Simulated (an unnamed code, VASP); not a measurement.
# RbBr: VASP beside the unnamed code, part 2 of 2

Wanted: the spread between two codes on one cell, functional and k mesh. The cell is taken from a series of runs on this material, whose earlier steps may have relaxed, scaled, displaced or heated it; both programs get it as it stands.

VASP 6.6.1 and the unnamed code.

So far: Set-up; VASP: relaxation of cell and atoms, r2SCAN with rVV10.

## (3) the unnamed code: relaxation of cell and atoms, r2SCAN with rVV10

Level of this step: the unnamed code beside VASP: Kohn-Sham DFT, plane waves, r2SCAN with rVV10 (unnamed code).

The unnamed code runs on its default PAW (the set named soft_2) files.

The same cell, functional, mesh and smearing now go to the unnamed code, which takes its cutoff from its data sets.

input.yaml reads:

```yaml
crystal:
  lattice:
    - [0.0, 3.427, 3.427]
    - [3.427, 0.0, 3.427]
    - [3.427, 3.427, 0.0]
  atoms:
    - { symbol: Rb, position: [0.0, 0.0, 0.0] }
    - { symbol: Br, position: [0.5, 0.5, 0.5] }
kpoints:
  mp_grid: { grid: [6, 6, 6] }
hamiltonian:
  xc: r2scan
  dispersion: rvv10
scf:
  occupations: { method: gaussian, width: 0.02 }
output:
  forces: true
  stress: true
  eigenvalues: true
relax:
  adjacent_minimum: "off"
  f_tol: 0.005
  max_steps: 60
  cell: { stress_tol: 0.03 }
```

On the command line:

```console
$ dft run input.yaml --threads 4 --pin off --max-ram 8192MiB --backend cpu --events-out ev --progress --plain --runs-dir out
```

Numbers of over 12 decimals in the logs are rounded to 6 here.

Output:

```text
Engine: dft, aarch64-unknown-linux-gnu
Pseudopotentials: kind: paw
Pseudopotential: Rb, paw, valence charge 9, recommended cutoff 500 eV (meta_gga), Rb.paw
Pseudopotential: Br, paw, valence charge 7, recommended cutoff 500 eV (meta_gga), Br.paw
Functional definition: r2SCAN+rVV10
  parameter k0 = 0.174
  parameter k1 = 0.065
  parameter a1 = 4.9479
  exchange = r2scan_x(k0 = k0, k1 = k1, a1 = a1)
  correlation = r2scan_c + rvv10(11.95, 0.0093)
Crystal: 2 atoms, lattice volume = 80.496 Å³
Basis set: ecut = 500 eV, 2085 PW (Γ), exchange–correlation on 160×160×160 points (64 copies of the dense FFT grid, shifted against one another)
Bands: 12, of which v1, the nominal top of the filled ones, is band 8 counted from 1 (7 counted from 0)
Symmetry: 48 space group operations
Space group: Fm-3m (ITA 225), of the structure as read, at distance tolerance 4.3e-5 Å
k-points: 16 of 216
Non-local potential: Rb, projectors of the file, l = 0: 3, l = 1: 2, l = 2: 2
Non-local potential: Br, projectors of the file, l = 0: 2, l = 1: 2, l = 2: 2
PAW form: soft (Blöchl's): semilocal exchange-correlation on the pseudo side does not see the compensation charge
rVV10 density: all electrons in the spheres
PAW frozen core: Rb, regenerated for the run's functional (the file was generated under x = pbe(κ = 0.804, μ = 0.219515), c = pbe(β = 0.066725))
PAW frozen core: Br, regenerated for the run's functional (the file was generated under x = pbe(κ = 0.804, μ = 0.219515), c = pbe(β = 0.066725))
PAW one-centre angular grid: Rb, 302 points (default); XC on 160 Gauss nodes
PAW one-centre angular grid: Br, 302 points (default); XC on 160 Gauss nodes
Initial density: superposition of atomic densities (neutral atoms: chi_scale 0, normalization atom), corrected by the library's trained network
Initial wavefunctions: pseudopotential atomic-orbital guess
Functional: x = r2scan, c = r2scan + rvv10(b = 11.95, C = 0.0093); τ floored in thin density (d = 2e-4 eV/Å³)
SCF iter   1: F=—  HF=-6071.900903 eV  |F-HF|=—  |Δ(HF+E_count)|=         —  Δρ=2.45e-3  dr2=1.76e-3  dr2_τ=2.33e-3  ethr=1.77e-3  ⟨swp⟩=8.3  Hψ=1427  notcnv=0
preconditioner: auto → none  [insulator: Δε(μ)=4.919 eV  Ē_g=14.102 eV  σ=0.020 eV  W_gap=1.00  n_scr=14 (ndim 8)  ℏωp=15.5 eV  f_vac=0.071  D(μ)=0.00/eV (n_scr^D=0)  ε∞_Penn≈2.2]
SCF iter   2: F=—  HF=-6071.917404 eV  |F-HF|=—  |Δ(HF+E_count)|=   1.65e-2  Δρ=1.33e-3  dr2=3.94e-4  dr2_τ=8.19e-5  ethr=1.10e-5  ⟨swp⟩=3.2  Hψ=593  notcnv=0
SCF iter   3: F=—  HF=-6071.917580 eV  |F-HF|=—  |Δ(HF+E_count)|=   1.76e-4  Δρ=1.32e-4  dr2=9.57e-6  dr2_τ=3.84e-6  ethr=2.46e-6  ⟨swp⟩=2.0  Hψ=352  notcnv=0
SCF iter   4: F=—  HF=-6071.917596 eV  |F-HF|=—  |Δ(HF+E_count)|=   1.60e-5  Δρ=5.48e-5  dr2=3.39e-6  dr2_τ=5.09e-7  ethr=5.98e-8  ⟨swp⟩=2.0  Hψ=339  notcnv=0
iter 5 did not close the SCF: its close was put off for the readings that it lacked (scf_convergence_deferred on its scf_iter line)
SCF iter   5: F=-6071.917595 eV  HF=-6071.917595 eV  |F-HF|=4.38e-8  |Δ(HF+E_count)|=   1.01e-6  Δρ=1.17e-5  dr2=6.86e-8  dr2_τ=3.93e-8  ethr=2.12e-8  ⟨swp⟩=2.0  Hψ=276  notcnv=0
SCF iter   6: F=-6071.917595 eV  HF=-6071.917595 eV  |F-HF|=5.90e-9  |Δ(HF+E_count)|=   5.40e-8  Δρ=4.48e-6  dr2=8.60e-9  dr2_τ=4.00e-9  ethr=4.29e-10  ⟨swp⟩=3.2  Hψ=843  notcnv=0
SCF 1 converged in 6 iterations: F = -6071.917595 eV  dr2 = 8.60e-9
  greatest PAW one-centre occupation: 0.973 electrons in one spin orbital (limit 2), on the Rb atom at site 0 (counted from 0), in its partial waves of l = 0
relax step   1: F+E_penalty+E_count = -6071.91759459 eV  Δ(F+E_penalty+E_count) = +0.000e0 eV  max|allowed force component| = 1.134e-29 eV/Å  Δτ_max = 0.0000 Å  P = -0.050 GPa  Ω = 80.496 Å³  (6 SCF iters, dr2 threshold 1.00e-7 eV, accepted)
[...]
relax step   2: F+E_penalty+E_count = -6071.91764285 eV  Δ(F+E_penalty+E_count) = -4.825e-5 eV  max|allowed force component| = 6.919e-30 eV/Å  Δτ_max = 0.0000 Å  P = -0.025 GPa  Ω = 80.367 Å³  energy of the carried Pulay correction = +1.787e-5 eV  (4 SCF iters, dr2 threshold 6.35e-9 eV, accepted)
[...]
relax step   3: F+E_penalty+E_count = -6071.91761814 eV  Δ(F+E_penalty+E_count) = +2.471e-5 eV  max|allowed force component| = 4.947e-30 eV/Å  Δτ_max = 0.0000 Å  P = -0.025 GPa  Ω = 80.367 Å³  stress off target by 2.55e-2 GPa  SCF on the basis re-selected at this cell (its energy is not comparable with the rows above)  (5 SCF iters)
basis re-selected at this cell: Δ(F+E_penalty+E_count) = +2.471e-5 eV, ΔP = -0.000 GPa vs the last step (what re-selecting the basis moved, of the pressure what is left beyond the Pulay correction that the steps carried, after the strain that the cell walked since its last selection, with what the two solves' SCF thresholds leave and, on support functions, any second-order correction that the steps lacked; it is no m [...]
SCF converged after 5 iterations
Free energy (F): -6071.917618 eV
Harris-Foulkes:  -6071.917618 eV  (|F-HF|=0.00e0)
Internal energy: -6071.917618 eV  (E = F + TS)
E sigma→0 (E₀):  -6071.917618 eV
Fermi energy:    3.237967 eV
--- Per-component energies (eV) ---
  E_band       = -117.133647
  E_kinetic    = 328.054784
  E_local      = -798.050135  (includes V_loc(G=0)·N_el)
  E_nonlocal   = 241.894633
  E_hartree    = 205.842642
  E_xc         = -373.696803
  E_vxc        = -266.828256  (∫ρ·V_xc dr)
  E_paw        = -4904.907594  (= ΣΔE_a)
  E_vpaw       = -48.068726  (= ΣTr[D̂ρ^β])
  E_aug_tail   = -0.000000  (compensation charges beyond the density's cutoff)
  E_vtau       = 14.178763  (kinetic-family band-sum trace: ∫τ·v_τ [+ j·A + Jᵃ·Aᵃ] dr)
  E_ewald      = -770.750024
  E_core_change = -0.305121  (= ΣΔE_core)
  E_smearing   = -0.000000  (= −TS)
  E_closure    = -0.000000  (closes the sum)
  Σ components = -6071.917618   (vs F -6071.917618, Δ=0.00e0)
--- Forces (eV/Å), atoms counted from 1 ---
  atom   1  Rb    -0.00000000     0.00000000    -0.00000000
  atom   2  Br     0.00000000    -0.00000000     0.00000000
  max |Σ_I F_I| component: 9.04e-30 eV/Å
--- Stress (GPa, compression-positive) ---
       -0.025462      -0.000000      -0.000000
       -0.000000      -0.025462      -0.000000
       -0.000000      -0.000000      -0.025462
  P = ⅓ Tr σ = -0.0255 GPa (-0.255 kbar)
--- Band table (eV; the first three rows and the last of 16) ---
  k-point 0: bands = [... 4 lower, -7.8583, 0.8079, 0.8079, 0.8079, 5.6679, 8.6319, 8.6319, 8.6319]
  k-point 1: bands = [... 4 lower, -7.8447, 0.5086, 0.7146, 0.7146, 6.3066, 8.4219, 8.9745, 8.9745]
  k-point 2: bands = [... 4 lower, -7.8178, 0.0238, 0.5393, 0.5393, 7.5087, 8.5499, 9.9325, 9.9325]
  k-point 15: bands = [... 4 lower, -7.8606, 0.3770, 0.3987, 0.5376, 7.4905, 9.2030, 9.4613, 10.5912]
--- Relaxed structure (2 steps of the walk, 2 accepted, 1 SCFs on fresh bases) ---
  F+E_penalty+E_count = -6071.91761814 eV   max|allowed force component| = 4.947e-30 eV/Å   (the final SCF, on the basis selected at the relaxed cell)
  cell:  # Å, volume = 80.3671 Å³
    - [0, 3.425174, 3.425174]
    - [3.425174, 0, 3.425174]
    - [3.425174, 3.425174, 0]
  atoms:
    - { symbol: Rb, position: [0, 0, 0] }
    - { symbol: Br, position: [0.5, 0.5, 0.5] }
```

The job ended after 5.6 s (4 threads of Arm Neoverse V1, shared host; peak memory 0.62 GiB).

## (4) Side by side

Known differences besides the potentials themselves: VASP keeps PBE cores, the unnamed code makes them for the functional; the cutoff is 500 eV in the unnamed code and 600 eV in VASP; the unnamed code adds a Pulay correction to the stress that steers its cell, VASP none. Total energies have different zeros and are not compared.

The two programs side by side:

```tsv
quantity	unnamed code	VASP	difference
volume (Å³)	80.37	80.63	-0.32 %
edge a after relaxation, in the typed setting (Å)	4.844	4.849	-0.11 %
```

## (5) Results

| Property | Result |
| --- | --- |
| difference in volume (relaxation of cell and atoms, r2SCAN with rVV10) | -0.32 % |

In words: The difference in volume is -0.32 % (relaxation of cell and atoms, r2SCAN with rVV10), within the 1.2 % picked in this series as the mark of a large difference, as far as the stopping tolerances let one tell. How closely two codes agree says nothing of how well the functional describes the real material.

[Lines on the potential files, build, host, timing and source positions are cut from VASP's logs without a mark.]

[Logs are printed without paths, hosts, clocks, repeated set-up lines and the standing remarks that a program may print on its own settings, such as how far it seeks lower states.]

[Hosts, paths, dates, database ids (printed as entryN), source tags and the programs' standing remarks are cut or masked in the printed files.]

[VASP runs that did not converge can be left out without a line of their own.]
